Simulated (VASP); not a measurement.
# Sc11In4 (a cell with a defect) in VASP: single point with r2SCAN

Aim: the single point of Sc11In4 (a cell with a defect) with r2SCAN.

Everything below comes from runs of VASP 6.6.1. Logs are shortened: lines on timing, memory, paths and dates and some standing lists are left out, and cuts for length are marked.

**1. The cell of the first run**

The cell holds a defect, 15 atoms: a = 9.061 Å, b = 9.061 Å, c = 4.530 Å, α = 90.00°, β = 90.00°, γ = 90.00°.

**2. Single point, r2SCAN**

Contents of POSCAR:

```
Sc11In4
1.0
    9.0608180000      0.0000000000      0.0000000000
    0.0000000000      9.0608180000      0.0000000000
    0.0000000000      0.0000000000      4.5304090000
Sc In
11 4
Direct
    0.2303501467      0.2500000000      0.0000000000
    0.2398790065      0.0051880160      0.5000000000
    0.2514499085      0.7500000000      0.0000000000
    0.2398790065      0.4948119840      0.5000000000
    0.0000000000      0.7500000000      0.5000000000
    0.7696498533      0.2500000000      0.0000000000
    0.7601209935      0.0051880160      0.5000000000
    0.5000000000      0.2500000000      0.5000000000
    0.7485500915      0.7500000000      0.0000000000
    0.7601209935      0.4948119840      0.5000000000
    0.5000000000      0.7500000000      0.5000000000
    0.0000000000     -0.0099978342      0.0000000000
    0.0000000000      0.5099978342      0.0000000000
    0.5000000000      0.0049795937      0.0000000000
    0.5000000000      0.4950204063      0.0000000000
```

Contents of INCAR.step1:

```
ALGO     = Normal         # electronic algorithm
EDIFF    = 1E-5           # SCF threshold, eV
ENCUT    = 440            # plane-wave cutoff, eV
GGA      = PE             # functional
GGA_COMPAT= False        
ISMEAR   = -1             # smearing method
LASPH    = True           # aspherical terms in the spheres
LCHARG   = False          # write CHGCAR
LREAL    = False          # projectors in reciprocal space
LWAVE    = True           # write WAVECAR
NBANDS   = 100            # bands
NELM     = 120            # most SCF steps
PREC     = Accurate       # precision mode
SIGMA    = 0.3            # smearing width, eV
```

Contents of INCAR.step2:

```
ALGO     = Normal         # electronic algorithm
EDIFF    = 1E-6           # SCF threshold, eV
ENCUT    = 440            # plane-wave cutoff, eV
GGA_COMPAT= False        
ISIF     = 2              # what is computed and relaxed
ISMEAR   = -1             # smearing method
ISTART   = 1            
LASPH    = True           # aspherical terms in the spheres
LCHARG   = False          # write CHGCAR
LMIXTAU  = True         
LREAL    = False          # projectors in reciprocal space
LWAVE    = False          # write WAVECAR
METAGGA  = R2SCAN         # meta-GGA
NBANDS   = 100            # bands
NELM     = 120            # most SCF steps
PREC     = Accurate       # precision mode
SIGMA    = 0.3            # smearing width, eV
```

Contents of KPOINTS:

```
k-points
0
Gamma
  1 1 2
```

Potentials or basis: VASP PAW PBE potentials, release 64 (Sc_sv, In_d).

Command:

```
$ cat potpaw_PBE.64/Sc_sv/POTCAR potpaw_PBE.64/In_d/POTCAR > POTCAR
$ cp INCAR.step1 INCAR
$ mpirun -np 1 vasp_std > vasp.out
$ cp INCAR.step2 INCAR
$ mpirun -np 1 vasp_std > vasp.out
```

OUTCAR:

```text
EDIFF = 1E-6
   ENCUT = 440
   ISIF = 2
   ISMEAR = -1
   ISTART = 1
   LASPH = True
   LREAL = False
   METAGGA = R2SCAN
   NELM = 120
   PREC = Accurate

 ion  position               nearest neighbor table
   1  0.230  0.250  0.000-  12 3.15  13 3.15   2 3.17   4 3.17   2 3.17   4 3.17  14 3.30  15 3.30
                             8 3.33   8 3.33
   2  0.240  0.005  0.500-  12 3.14  12 3.14   1 3.17   1 3.17   5 3.17   8 3.24   3 3.24   3 3.24
                            14 3.27  14 3.27  11 3.30
   3  0.251  0.750  0.000-  12 3.15  13 3.15  11 3.19  11 3.19   5 3.21   5 3.21  14 3.23  15 3.23
                             2 3.24   4 3.24   2 3.24   4 3.24
   4  0.240  0.495  0.500-  13 3.14  13 3.14   1 3.17   1 3.17   5 3.17   8 3.24   3 3.24   3 3.24
                            15 3.27  15 3.27  11 3.30
   5  0.000  0.750  0.500-  12 3.14  13 3.14  12 3.14  13 3.14   2 3.17   4 3.17   7 3.17  10 3.17
                             3 3.21   9 3.21   9 3.21   3 3.21
   6  0.770  0.250  0.000-  12 3.15  13 3.15   7 3.17  10 3.17   7 3.17  10 3.17  14 3.30  15 3.30
                             8 3.33   8 3.33
   7  0.760  0.005  0.500-  12 3.14  12 3.14   6 3.17   6 3.17   5 3.17   8 3.24   9 3.24   9 3.24
                            14 3.27  14 3.27  11 3.30
   8  0.500  0.250  0.500-  14 3.17  15 3.17  14 3.17  15 3.17   2 3.24   4 3.24   7 3.24  10 3.24
                             1 3.33   6 3.33   1 3.33   6 3.33
   9  0.749  0.750  0.000-  12 3.15  13 3.15  11 3.19  11 3.19   5 3.21   5 3.21  14 3.23  15 3.23
                            10 3.24   7 3.24  10 3.24   7 3.24
  10  0.760  0.495  0.500-  13 3.14  13 3.14   6 3.17   6 3.17   5 3.17   8 3.24   9 3.24   9 3.24
                            15 3.27  15 3.27  11 3.30
  11  0.500  0.750  0.500-   3 3.19   9 3.19   3 3.19   9 3.19  14 3.24  15 3.24  14 3.24  15 3.24
                             2 3.30  10 3.30   4 3.30   7 3.30
  12  0.000  0.990  0.000-   5 3.14   5 3.14   7 3.14   2 3.14   2 3.14   7 3.14   1 3.15   6 3.15
                             9 3.15   3 3.15
  13  0.000  0.510  0.000-   5 3.14   5 3.14  10 3.14   4 3.14   4 3.14  10 3.14   1 3.15   6 3.15
                             3 3.15   9 3.15
  14  0.500  0.005  0.000-   8 3.17   8 3.17   9 3.23   3 3.23  11 3.24  11 3.24   2 3.27   7 3.27
                             7 3.27   2 3.27   1 3.30   6 3.30
  15  0.500  0.495  0.000-   8 3.17   8 3.17   9 3.23   3 3.23  11 3.24  11 3.24   4 3.27  10 3.27
                            10 3.27   4 3.27   1 3.30   6 3.30

  LATTYP: Found a simple tetragonal cell.
 ALAT       =     9.0608180000
 C/A-ratio  =     0.5000000000

  Lattice vectors:

 A1 = (   9.0608180000,   0.0000000000,   0.0000000000)
 A2 = (   0.0000000000,   9.0608180000,   0.0000000000)
 A3 = (   0.0000000000,   0.0000000000,   4.5304090000)

Analysis of symmetry for initial positions (statically):
=====================================================================
 Subroutine PRICEL returns:
 Original cell was already a primitive cell.

 Routine SETGRP: Setting up the symmetry group for a
 simple tetragonal supercell.

 Subroutine GETGRP returns: Found  8 space group operations
 (whereof  4 operations were pure point group operations)
 out of a pool of 16 trial point group operations.

The static configuration has the point symmetry C_2v.
 The point group associated with its full space group is D_2h.

Analysis of symmetry for dynamics (positions and initial velocities):
=====================================================================
 Subroutine PRICEL returns:
 Original cell was already a primitive cell.

 Routine SETGRP: Setting up the symmetry group for a
 simple tetragonal supercell.

 Subroutine GETGRP returns: Found  8 space group operations
 (whereof  4 operations were pure point group operations)
 out of a pool of 16 trial point group operations.

The dynamic configuration has the point symmetry C_2v.
 The point group associated with its full space group is D_2h.

 Subroutine INISYM returns: Found  8 space group operations
 (whereof  4 operations are pure point group operations),
 and found     1 'primitive' translations

----------------------------------------------------------------------------------------

                                     Primitive cell

  volume of cell :     371.9394

  direct lattice vectors                    reciprocal lattice vectors
     9.060818000  0.000000000  0.000000000     0.110365311  0.000000000  0.000000000
     0.000000000  9.060818000  0.000000000     0.000000000  0.110365311  0.000000000
     0.000000000  0.000000000  4.530409000     0.000000000  0.000000000  0.220730623

  length of vectors
     9.060818000  9.060818000  4.530409000     0.110365311  0.110365311  0.220730623

  position of ions in fractional coordinates (direct lattice)
     0.230350147  0.250000000  0.000000000
     0.239879006  0.005188016  0.500000000
     0.251449908  0.750000000  0.000000000
     0.239879006  0.494811984  0.500000000
     0.000000000  0.750000000  0.500000000
     0.769649853  0.250000000  0.000000000
     0.760120994  0.005188016  0.500000000
     0.500000000  0.250000000  0.500000000
     0.748550092  0.750000000  0.000000000
     0.760120994  0.494811984  0.500000000
     0.500000000  0.750000000  0.500000000
     0.000000000  0.990002166  0.000000000
     0.000000000  0.509997834  0.000000000
     0.500000000  0.004979594  0.000000000
     0.500000000  0.495020406  0.000000000

  ion indices of the primitive-cell ions
   primitive index   ion index
                 1           1
                 2           2
                 3           3
                 4           4
                 5           5
                 6           6
                 7           7
                 8           8
                 9           9
                10          10
                11          11
                12          12
                13          13
                14          14
                15          15

----------------------------------------------------------------------------------------

 KPOINTS: k-points

Automatic generation of k-mesh.
 Grid dimensions read from file:
 generate k-points for:    1    1    2

 Generating k-lattice:

  Cartesian coordinates                     Fractional coordinates (reciprocal lattice)
     0.110365311  0.000000000  0.000000000     1.000000000  0.000000000  0.000000000
     0.000000000  0.110365311  0.000000000     0.000000000  1.000000000  0.000000000
     0.000000000  0.000000000  0.110365311     0.000000000  0.000000000  0.500000000

  Length of vectors
     0.110365311  0.110365311  0.110365311

  Shift w.r.t. Gamma in fractional coordinates (k-lattice)
     0.000000000  0.000000000  0.000000000

 Subroutine IBZKPT returns following result:
 ===========================================

 Found      2 irreducible k-points:

 Following reciprocal coordinates:
            Coordinates               Weight
  0.000000  0.000000  0.000000      1.000000
  0.000000  0.000000  0.500000      1.000000
   k-points           NKPTS =      2   k-points in BZ     NKDIM =      2   number of bands    NBANDS=    100
   number of dos      NEDOS =    301   number of ions     NIONS =     15
   total plane-waves  NPLWV = 131072
   dimension x,y,z NGX =    64 NGY =   64 NGZ =   32
   dimension x,y,z NGXF=   128 NGYF=  128 NGZF=   64
   ions per type =              11   4
   NGX,Y,Z   is equivalent  to a cutoff of  11.74, 11.74, 11.74 a.u.
   NGXF,Y,Z  is equivalent  to a cutoff of  23.49, 23.49, 23.49 a.u.
 SYSTEM =  unknown system
   PREC   = accura    normal or accurate (medium, high low for compatibility)
   ISTART =      1    job   : 0-new  1-cont  2-samecut
   ICHARG =      0    charge: 1-file 2-atom 10-const
   ISPIN  =      1    spin polarized calculation?
   LNONCOLLINEAR =      F non collinear calculations
   LSORBIT =      F    spin-orbit coupling
   LASPH  =      T    aspherical Exc in radial PAW
   ENCUT  =  440.0 eV  32.34 Ry    5.69 a.u.  15.50 15.50  7.75*2*pi/ulx,y,z
   NELM   =    120;   NELMIN=  2; NELMDL=  0     # of ELM steps
   EDIFF  = 0.1E-05   stopping-criterion for ELM
   LREAL  =      F    real-space projection
   EDIFFG = 0.1E-04   stopping-criterion for IOM
   NSW    =      0    number of steps for IOM
   IBRION =     -1    ionic relax: 0-MD 1-quasi-New 2-CG
   NFREE  =      0    steps in history (QN), initial steepest desc. (CG)
   ISIF   =      2    stress and relaxation
   ISYM   =      2    0-nonsym 1-usesym 2-fastsym
   POTIM  = 0.5000    time-step for ionic-motion
   TEBEG  =    0.0;   TEEND  =   0.0 temperature during run
   PSTRESS=    0.0 pullay stress
   NELECT =     173.0000    total number of electrons
   NUPDOWN=      -1.0000    fix difference up-down
   EMIN   =  10.00;   EMAX   =-10.00  energy-range for DOS
   EFERMI =   0.00;   METHOD = LEGACY
   ISMEAR =    -1;   SIGMA  =   0.30  broadening in eV -4-tet -1-fermi 0-gaus
   EFERMI_NEDOS =   21; number of points for ismear=-14 and -15
   IALGO  =     38    algorithm
   IMIX   =      4    mixing-type and parameters
     AMIX     =   0.40;   BMIX     =  1.00
     AMIX_MAG =   1.60;   BMIX_MAG =  1.00
  volume/ion in A,a.u.               =      24.80       167.33
  Fermi-wavevector in a.u.,A,eV,Ry     =   1.268429  2.396983 21.890575  1.608912
  Thomas-Fermi vector in A             =   2.401524
   LORBIT       =      0    0 simple, 1 ext, 2 COOP (PROOUT), +10 PAW based schemes
   METAGGA = R2SCAN    functional components
   LHFCALC =     F    Hartree Fock is set to
   AEXX    =    0.0000 exact exchange contribution
   IVDW    =     0    specifies the selected vdW correction
   LEPSILON=     F    determine dielectric tensor
   LRPA    =     F    only Hartree local field effects (RPA)
 non-spin polarized calculation
  energy-cutoff  :      440.00
  volume of cell :      371.94
 maximum number of plane-waves:      7763
 NGX is ok and might be reduce to    64
   NGX = 31   NGY = 31   NGZ = 15

 number of electron     173.0000075 magnetization

 Free energy of the ion-electron system (eV)
  ---------------------------------------------------
  ext. energy  EPLUGINS =         0.00000000
  ---------------------------------------------------
  free energy    TOTEN  =      -221.33457026 eV

  energy without entropy =     -216.65436903  energy(sigma->0) =     -218.99446965

 E-fermi :   4.9225     XC(G=0): -10.7144

 val. band max:        4.9046255985   @ k =   0.0000   0.0000   0.0000
 cond. band min:       5.0006923858   @ k =   0.0000   0.0000   0.0000
 fundamental gap:      0.0960667873
 Fermi energy:         4.9224853815

 k-point     1 :       0.0000    0.0000    0.0000
  band No.  band energies     occupation
      1     -46.9876      2.00000
      2     -46.9866      2.00000
      3     -46.8454      2.00000
      4     -46.8430      2.00000
      5     -46.8427      2.00000
      6     -46.8421      2.00000
[... 90 lines left out ...]
     97       5.9403      0.06505
     98       6.1076      0.03776

 k-point     2 :       0.0000    0.0000    0.5000
  band No.  band energies     occupation
      1     -46.9839      2.00000
      2     -46.9835      2.00000
      3     -46.8453      2.00000
      4     -46.8427      2.00000
      5     -46.8427      2.00000
      6     -46.8424      2.00000
[... 90 lines left out ...]
     97       6.1189      0.03640
     98       6.2089      0.02709
 [bands above 98 left out]

------------------------ aborting loop because EDIFF is reached ----------------------------------------

  FORCE on cell =-STRESS in cart. coord.  units (eV):
  Direction    XX          YY          ZZ          XY          YZ          ZX
  --------------------------------------------------------------------------------------
  -------------------------------------------------------------------------------------
  Total       -5.7346151     -0.7753843     -1.4355461      0.0000000      0.0000000      0.0000000
  in kB      -24.7025979     -3.3400685     -6.1838011      0.0000000      0.0000000      0.0000000
  external PRESSURE =     -11.4088225 kB  Pullay stress =       0.0000000 kB

 VOLUME and BASIS-vectors are now :
 -----------------------------------------------------------------------------
  energy-cutoff  :      440.00
  volume of cell :      371.94
      direct lattice vectors                 reciprocal lattice vectors
     9.060818000  0.000000000  0.000000000     0.110365311  0.000000000  0.000000000
     0.000000000  9.060818000  0.000000000     0.000000000  0.110365311  0.000000000
     0.000000000  0.000000000  4.530409000     0.000000000  0.000000000  0.220730623

 POSITION                                       TOTAL-FORCE (eV/Angst)
 -----------------------------------------------------------------------------------
      2.08716      2.26520      0.00000        -0.006207     -0.000000      0.000000
      2.17350      0.04701      2.26520        -0.000044      0.009019      0.000000
      2.27834      6.79561      0.00000         0.003420     -0.000000      0.000000
      2.17350      4.48340      2.26520        -0.000044     -0.009019      0.000000
      0.00000      6.79561      2.26520        -0.000000     -0.000000      0.000000
      6.97366      2.26520      0.00000         0.006207     -0.000000      0.000000
      6.88732      0.04701      2.26520         0.000044      0.009019      0.000000
      4.53041      2.26520      2.26520        -0.000000     -0.000000      0.000000
      6.78248      6.79561      0.00000        -0.003420     -0.000000      0.000000
      6.88732      4.48340      2.26520         0.000044     -0.009019      0.000000
      4.53041      6.79561      2.26520        -0.000000     -0.000000      0.000000
      0.00000      8.97023      0.00000        -0.000000      0.012803      0.000000
      0.00000      4.62100      0.00000        -0.000000     -0.012803      0.000000
      4.53041      0.04512      0.00000        -0.000000      0.001369      0.000000
      4.53041      4.48529      0.00000        -0.000000     -0.001369      0.000000
 -----------------------------------------------------------------------------------
    total drift:                                0.000000      0.000000     -0.000000

  FREE ENERGIE OF THE ION-ELECTRON SYSTEM (eV)
  ---------------------------------------------------
  free  energy   TOTEN  =      -221.3345702643 eV

  energy  without entropy=     -216.6543690332  energy(sigma->0) =     -218.99446965
```

Run time: 12 min. Hardware: 1 thread of Intel Xeon Platinum 8259CL at 2.50GHz (Skylake/Cascade Lake), shared host; peak memory 0.38 GiB.

What came out:

```yaml
Free_energy: -221.3346 eV
Pressure: -1.1 GPa
Largest_force: 0.013 eV/Å
Band_gap_on_the_k_mesh: zero (an odd number of electrons rules out a gap without spin polarisation)
```

Forces on the atoms (eV/Å):
```
Sc  -0.006  0.000  0.000
Sc   0.000  0.009  0.000
Sc   0.003  0.000  0.000
Sc   0.000 -0.009  0.000
Sc   0.000  0.000  0.000
Sc   0.006  0.000  0.000
Sc   0.000  0.009  0.000
Sc   0.000  0.000  0.000
Sc  -0.003  0.000  0.000
Sc   0.000 -0.009  0.000
Sc   0.000  0.000  0.000
In   0.000  0.013  0.000
In   0.000 -0.013  0.000
In   0.000  0.001  0.000
In   0.000 -0.001  0.000
```

Caveat: the k points lie up to 0.69 Å⁻¹ apart, too coarse for converged energies and pressures of a metal; so wide a smearing shifts energies and pressures; the PAW data sets were made with another functional, which shifts forces and pressure a little; spin-orbit coupling is left out, which moves the levels of the heavy elements.
